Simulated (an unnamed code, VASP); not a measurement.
**SnPb3Se4 (Pb0.75Sn0.25Se, rock salt) in two plane-wave programs**

One calculation is typed for both programs; each brings its own data sets. How far apart do they land? The cell is invented: As first built, before any earlier steps moved the atoms or strained the cell (in the runner's words): 1x1x1 conventional cells of the PbSe type (8 atoms: 4 Se, 1 Sn, 3 Pb); Pb/Sn share their sites, the best of 600 random draws by like-pair counts in two shells; start lattice by linear mixing of the end members' cells; atoms moved at random by 0.02 A. It may not be a known or stable phase. The cell is taken from a series of runs on this material, whose earlier steps may have relaxed, scaled, displaced or heated it; both programs get it as it stands.

Method: plane waves, with VASP 6.6.1 beside it; HSE06, in the unnamed code.

## 1. Set-up

Symmetry: Cm, No. 8, monoclinic system. Conventional cell: a = 8.773 Å, b = 8.746 Å, c = 6.195 Å, α = 90.00°, β = 90.28°, γ = 90.00°. Se has 2 Sn at 2.89 to 3.31 Å and 4 Pb at 3.07 to 3.13 Å nearest. Nearest to Se lie 6 Pb at 3.07 to 3.13 Å. Nearest to Se lie 2 Sn at 2.91 to 3.29 Å and 4 Pb at 3.06 to 3.14 Å. Sn has 6 Se at 2.89 to 3.31 Å nearest. Nearest to Pb lie 6 Se at 3.06 to 3.14 Å. Nearest to Pb lie 6 Se at 3.06 to 3.14 Å. It derives from PbSe. Farther neighbours and most contacts between anions are not listed. That group holds within 0.01 Å; judged at 0.001 Å it is P1 (No. 1).

## 2. The unnamed code: single point, HSE06

The unnamed code runs on its default PAW (the set named soft_2) files.

With cell and atoms fixed, the geometry can't cause a difference; cores, projectors, grids and the points listed under the comparison can.

File input.yaml:

```yaml
crystal:
  lattice:
    - [6.19521, -0.011, 0.01077]
    - [-0.011, 6.19404, -0.00972]
    - [0.01077, -0.00972, 6.19403]
  atoms:
    - { symbol: Se, position: [0.51842, 0.99886, 0.00219] }
    - { symbol: Se, position: [0.5005, 0.49887, 0.50206] }
    - { symbol: Se, position: [0.00078, 0.99864, 0.51796] }
    - { symbol: Se, position: [0.00084, 0.48285, 0.00212] }
    - { symbol: Sn, position: [0.98429, 0.01379, 0.98746] }
    - { symbol: Pb, position: [0.99618, 0.50438, 0.49689] }
    - { symbol: Pb, position: [0.495, 0.00342, 0.49673] }
    - { symbol: Pb, position: [0.49484, 0.50378, 0.99778] }
kpoints:
  mp_grid: { grid: [2, 2, 2] }
hamiltonian:
  xc: hse06
scf:
  occupations: { method: fermi_dirac, width: 0.01 }
output:
  forces: true
  eigenvalues: true
```

On the command line:

```bash
dft run input.yaml --threads 32 --pin off --max-ram 143360MiB --backend cuda --events-out ev --progress --plain --runs-dir out
```

Numbers of over 12 decimals in the logs are rounded to 6 here.

The program printed:

```text
Engine: dft, aarch64-unknown-linux-gnu
Pseudopotentials: kind: paw
Pseudopotential: Se, paw, valence charge 16, recommended cutoff 420 eV (normal), Se.paw
Pseudopotential: Sn, paw, valence charge 14, recommended cutoff 420 eV (normal), Sn.paw
Pseudopotential: Pb, paw, valence charge 14, recommended cutoff 420 eV (normal), Pb.paw
device memory: the entry about to start is reckoned to put 10.3 GiB on a device that reports 182.5 GiB free
GPU FFT provider: cuFFT
GPU libraries: cuBLAS 13.8.1, cuFFT 12.4.0, cuSOLVER 12.3.2
GPU matrix products: emulated (plane waves: as basis.precision tells), large ones in fixed point in workspaces of 1.00 GiB
Crystal: 8 atoms, lattice volume = 237.684 Å³
Basis set: ecut = 420 eV, 4661 PW (Γ), exchange–correlation on 90×90×90 points (8 copies of the dense FFT grid, shifted against one another)
Bands: 72, of which v1, the nominal top of the filled ones, is band 60 counted from 1 (59 counted from 0)
k-points: 8
PAW frozen core: Se, regenerated for the run's functional, and the local potential with it (the file was generated under x = pbe(κ = 0.804, μ = 0.219515), c = pbe(β = 0.066725))
PAW frozen core: Sn, regenerated for the run's functional, and the local potential with it (the file was generated under x = pbe(κ = 0.804, μ = 0.219515), c = pbe(β = 0.066725))
PAW frozen core: Pb, regenerated for the run's functional, and the local potential with it (the file was generated under x = pbe(κ = 0.804, μ = 0.219515), c = pbe(β = 0.066725))
GPU buffer pool allocated for 91125 grid points (all kernels)
GPU transforms: local potential and band sums: pruned to the plane-wave sphere, on 45×45×45
iter 3 solved again at ethr=5.44e-6 eV; its pass at ethr=9.36e-5 eV (dr2=6.53e-3 eV) is discarded
device memory: the entry about to start is reckoned to put 11.1 GiB (of the 11.3 GiB reckoned in all, the device holds 0.2 GiB already) on a device that reports 182.3 GiB free
GPU FFT provider: cuFFT
GPU libraries: cuBLAS 13.8.1, cuFFT 12.4.0, cuSOLVER 12.3.2
GPU matrix products: emulated (plane waves: as basis.precision tells), large ones in fixed point in workspaces of 1.00 GiB
GPU buffer pool allocated for 91125 grid points (all kernels)
GPU transforms: local potential and band sums: pruned to the plane-wave sphere, on 45×45×45
Exchange kernel: α = 0.2500, screened, ω = 0.2079 Å⁻¹, Wigner–Seitz truncation, v(0) = 988.8733 eV·Å³, q-mesh 2×2×2, nearest image of the exchange supercell L = 12.39 Å, pair-density grid 30×30×30, without the augmentation charges, whose exchange is taken in its separable form by FFT convolution over the k-point mesh (sized by the pseudopotential files, 45×45×45 at the most), smooth part of the exact exchange by density-matrix convolution in up to 2.83 GiB of GPU memory as planned if the GPU has room (build and FFT work areas not counted)
Frozen-core exchange: fock
  Residual-converged pass: ⟨swp⟩=3.1  Hψ=1241  notcnv=0  max |occ|·‖R‖ = 6.4e-6 eV (tolerance 6.7e-6 eV)  dr2=6.83e-9  dr2_onsite=8.15e-10  max |Δocc| = 8.5e-11
hybrid outer 1: dexx = +3.555e-2 eV, tail = 7.45e-2 eV
GPU FFT provider: cuFFT
GPU libraries: cuBLAS 13.8.1, cuFFT 12.4.0, cuSOLVER 12.3.2
GPU matrix products: emulated (plane waves: as basis.precision tells), large ones in fixed point in workspaces of 1.00 GiB
GPU buffer pool allocated for 91125 grid points (all kernels)
GPU transforms: local potential and band sums: pruned to the plane-wave sphere, on 45×45×45
Exchange kernel: α = 0.2500, screened, ω = 0.2079 Å⁻¹, Wigner–Seitz truncation, v(0) = 988.8733 eV·Å³, q-mesh 2×2×2, nearest image of the exchange supercell L = 12.39 Å, pair-density grid 30×30×30, without the augmentation charges, whose exchange is taken in its separable form by FFT convolution over the k-point mesh (sized by the pseudopotential files, 45×45×45 at the most), smooth part of the exact exchange by density-matrix convolution in up to 2.83 GiB of GPU memory as planned if the GPU has room (build and FFT work areas not counted)
Frozen-core exchange: fock
SCF 3 stopped early in 4 iterations: F = -63642.675321 eV  dr2 = 4.28e-4
  Residual-converged pass: ⟨swp⟩=5.0  Hψ=2088  notcnv=0  max |occ|·‖R‖ = 6.3e-6 eV (tolerance 6.7e-6 eV)  dr2=4.31e-4  dr2_onsite=8.51e-6  max |Δocc| = 1.2e-7
hybrid outer 2: dexx = +5.354e-3 eV, tail = 2.46e-3 eV, Δε = 9.53e-2 eV (about 2.51e-2 eV left of the loop's levels), ΔF = 3.66e-2 eV/Å (tail 4.00e-2)
GPU FFT provider: cuFFT
GPU libraries: cuBLAS 13.8.1, cuFFT 12.4.0, cuSOLVER 12.3.2
GPU matrix products: emulated (plane waves: as basis.precision tells), large ones in fixed point in workspaces of 1.00 GiB
GPU buffer pool allocated for 91125 grid points (all kernels)
GPU transforms: local potential and band sums: pruned to the plane-wave sphere, on 45×45×45
Exchange kernel: α = 0.2500, screened, ω = 0.2079 Å⁻¹, Wigner–Seitz truncation, v(0) = 988.8733 eV·Å³, q-mesh 2×2×2, nearest image of the exchange supercell L = 12.39 Å, pair-density grid 30×30×30, without the augmentation charges, whose exchange is taken in its separable form by FFT convolution over the k-point mesh (sized by the pseudopotential files, 45×45×45 at the most), smooth part of the exact exchange by density-matrix convolution in up to 2.83 GiB of GPU memory as planned if the GPU has room (build and FFT work areas not counted)
Frozen-core exchange: fock
Mixer restart at iter 6: flushing history
SCF 4 stopped early in 11 iterations: F = -63642.683759 eV  dr2 = 1.30e-7
  Residual-converged pass: ⟨swp⟩=2.9  Hψ=1478  notcnv=0  max |occ|·‖R‖ = 6.2e-6 eV (tolerance 6.7e-6 eV)  dr2=1.36e-7  dr2_onsite=7.78e-9  max |Δocc| = 4.3e-12
hybrid outer 3: dexx = +4.486e-3 eV, tail = 2.16e-5 eV, Δε = 1.11e-1 eV (about 9.31e-3 eV left of the loop's levels), ΔF = 2.80e-2 eV/Å (tail 1.21e-2)
GPU FFT provider: cuFFT
GPU libraries: cuBLAS 13.8.1, cuFFT 12.4.0, cuSOLVER 12.3.2
GPU matrix products: emulated (plane waves: as basis.precision tells), large ones in fixed point in workspaces of 1.00 GiB
GPU buffer pool allocated for 91125 grid points (all kernels)
GPU transforms: local potential and band sums: pruned to the plane-wave sphere, on 45×45×45
Exchange kernel: α = 0.2500, screened, ω = 0.2079 Å⁻¹, Wigner–Seitz truncation, v(0) = 988.8733 eV·Å³, q-mesh 2×2×2, nearest image of the exchange supercell L = 12.39 Å, pair-density grid 30×30×30, without the augmentation charges, whose exchange is taken in its separable form by FFT convolution over the k-point mesh (sized by the pseudopotential files, 45×45×45 at the most), smooth part of the exact exchange by density-matrix convolution in up to 2.83 GiB of GPU memory as planned if the GPU has room (build and FFT work areas not counted)
Frozen-core exchange: fock
  Residual-converged pass: ⟨swp⟩=4.0  Hψ=1542  notcnv=0  max |occ|·‖R‖ = 2.7e-7 eV (tolerance 2.7e-7 eV)  dr2=1.05e-10  dr2_onsite=1.08e-11  max |Δocc| = 3.1e-15
hybrid outer 4: dexx = +1.384e-6 eV, tail = 4.50e-9 eV, Δε = 9.10e-4 eV (about 5.22e-5 eV left of the loop's levels), ΔF = 2.68e-3 eV/Å (tail 3.05e-4)
hybrid SCF converged: 4 outer / 33 inner (+13 warm-up), last move |dexx| = 1.38e-6 eV, tail = 4.50e-9 eV
Stability not checked: this state was not tested for a lower state beside it, because the functional holds exact exchange (a hybrid, or Hartree-Fock), whose exchange loop this test does not read (fock_operator; see scf.lower_state_search)
Free energy (F): -63642.683781 eV
Frozen-core exchange: fock
Internal energy: -63642.683753 eV  (E = F + TS)
E sigma→0 (E₀):  -63642.683767 eV
Entropy (-TS):   -0.000028 eV (-0.003 meV/atom)
Fermi energy:    8.734977 eV
--- Forces (eV/Å), atoms counted from 1 ---
  atom   1  Se     0.57872953    -0.02818306     0.03168548
  atom   2  Se     0.14756972    -0.14243021     0.13914927
  atom   3  Se     0.03784817    -0.03435900     0.55030730
  atom   4  Se     0.04034361    -0.55410230     0.02964082
  atom   5  Sn    -0.43774030     0.41828476    -0.41572758
  atom   6  Pb    -0.11945210     0.11532484    -0.10952984
  atom   7  Pb    -0.12254263     0.11653804    -0.11195799
  atom   8  Pb    -0.12482774     0.10899387    -0.11363478
  max |Σ_I F_I| component: 7.17e-5 eV/Å
--- Band table (eV; the first three rows and the last of 8) ---
```

Wall time 5 s (1 × NVIDIA GB200 with 32 threads of Arm Neoverse V2, shared host); peak memory 1.6 GiB.

## 3. VASP: single point, HSE06

The same cell, functional, mesh and smearing now go to VASP, with its own data sets.

Lines of VASP's logs that name or quote its potential files are left out.

The run reads the wave functions of an earlier VASP run, which isn't shown here.

File INCAR:

```
SYSTEM = SnPb3Se4
PREC = Accurate
ENCUT = 400
EDIFF = 1E-06
NELM = 100
ISMEAR = -1
SIGMA = 0.01
LREAL = .FALSE.
ALGO = Normal
LHFCALC = .TRUE.
AEXX = 0.25
GGA = PE
HFSCREEN = 0.208
LASPH = .TRUE.
NBANDS = 49
PRECFOCK = Fast
LORBIT = 11
LWAVE = .FALSE.
LCHARG = .FALSE.
NCORE = 8
ISIF = 2
```

File POSCAR:

```
SnPb3Se4
1.0
    6.1952100000     -0.0110000000      0.0107700000
   -0.0110000000      6.1940400000     -0.0097200000
    0.0107700000     -0.0097200000      6.1940300000
Se Sn Pb
4 1 3
Direct
    0.5184200000      0.9988600000      0.0021900000
    0.5005000000      0.4988700000      0.5020600000
    0.0007800000      0.9986400000      0.5179600000
    0.0008400000      0.4828500000      0.0021200000
    0.9842900000      0.0137900000      0.9874600000
    0.9961800000      0.5043800000      0.4968900000
    0.4950000000      0.0034200000      0.4967300000
    0.4948400000      0.5037800000      0.9977800000
```

File KPOINTS:

```
Automatic mesh
0
Gamma
2 2 2
0 0 0
```

Potentials, in the order of the species: Se, Sn_d and Pb_d (PBE family, release 64).

On the command line:

```bash
mpirun -np 8 vasp_std
```

The program printed:

```text
[banner, memory and clock lines left out]
running    8 mpi-ranks, on    1 nodes
 distrk:  each k-point on    8 cores,    1 groups
 distr:  one band on    8 cores,    1 groups

 POSCAR found type information on POSCAR SeSnPb
 POSCAR found :  3 types and       8 ions
|                                                                             |
|           W    W    AA    RRRRR   N    N  II  N    N   GGGG   !!!           |
|           W    W   A  A   R    R  NN   N  II  NN   N  G    G  !!!           |
|           W    W  A    A  R    R  N N  N  II  N N  N  G       !!!           |
|           W WW W  AAAAAA  RRRRR   N  N N  II  N  N N  G  GGG   !            |
|           WW  WW  A    A  R   R   N   NN  II  N   NN  G    G                |
|           W    W  A    A  R    R  N    N  II  N    N   GGGG   !!!           |
|                                                                             |
|     For optimal performance we recommend to set                             |
|       NCORE = 2 up to number-of-cores-per-socket                            |
|     NCORE specifies how many cores store one orbital (NPAR=cpu/NCORE).      |
|     This setting can greatly improve the performance of VASP for DFT.       |
|     The default, NCORE=1 might be grossly inefficient on modern             |
|     multi-core architectures or massively parallel machines. Do your        |
|     Unfortunately you need to use the default for GW and RPA                |
|     calculations (for HF NCORE is supported but not extensively tested      |
|     yet).                                                                   |
|                                                                             |

 LDA part: xc-table for (Slater+PW92), standard interpolation
 found WAVECAR, reading the header
 POSCAR, INCAR and KPOINTS ok, starting setup
 FFT: planning ... GRIDC
 FFT: planning ... GRID_SOFT
 FFT: planning ... GRID
 reading WAVECAR
 the WAVECAR file was read successfully
 initial charge from wavefunction
 entering main loop
       N       E                     dE             d eps       ncg     rms          rms(c)
DAV:   1    -0.367645637003E+02   -0.36765E+02   -0.19156E+00   824   0.102E+01    0.271E+00
DAV:   2    -0.368163834367E+02   -0.51820E-01   -0.15493E-01   935   0.170E+00    0.192E+00
DAV:   3    -0.368004924493E+02    0.15891E-01   -0.30239E-02  1088   0.994E-01    0.115E+00
DAV:   4    -0.367977919867E+02    0.27005E-02   -0.93902E-03  1008   0.465E-01    0.685E-01
DAV:   5    -0.367975434659E+02    0.24852E-03   -0.14851E-03  1055   0.219E-01    0.400E-01
DAV:   6    -0.367973862363E+02    0.15723E-03   -0.22218E-04   903   0.953E-02    0.217E-01
DAV:   7    -0.367973327536E+02    0.53483E-04   -0.91651E-05   904   0.510E-02    0.110E-01
DAV:   8    -0.367973190153E+02    0.13738E-04   -0.25827E-05   935   0.266E-02    0.556E-02
DAV:   9    -0.367973161195E+02    0.28958E-05   -0.72378E-06   759   0.140E-02    0.289E-02
DAV:  10    -0.367973168836E+02   -0.76414E-06   -0.33007E-06   792   0.869E-03
   1 F= -.36797317E+02 E0= -.36797304E+02  d E =-.255457E-04
```

[end of part 1 of 2]

[Lines on the potential files, build, host, timing and source positions are cut from VASP's logs without a mark.]

[Logs are printed without paths, hosts, clocks, repeated set-up lines and the standing remarks that a program may print on its own settings, such as how far it seeks lower states.]

[Hosts, paths, dates, database ids (printed as entryN), source tags and the programs' standing remarks are cut or masked in the printed files.]

[VASP runs that did not converge can be left out without a line of their own.]
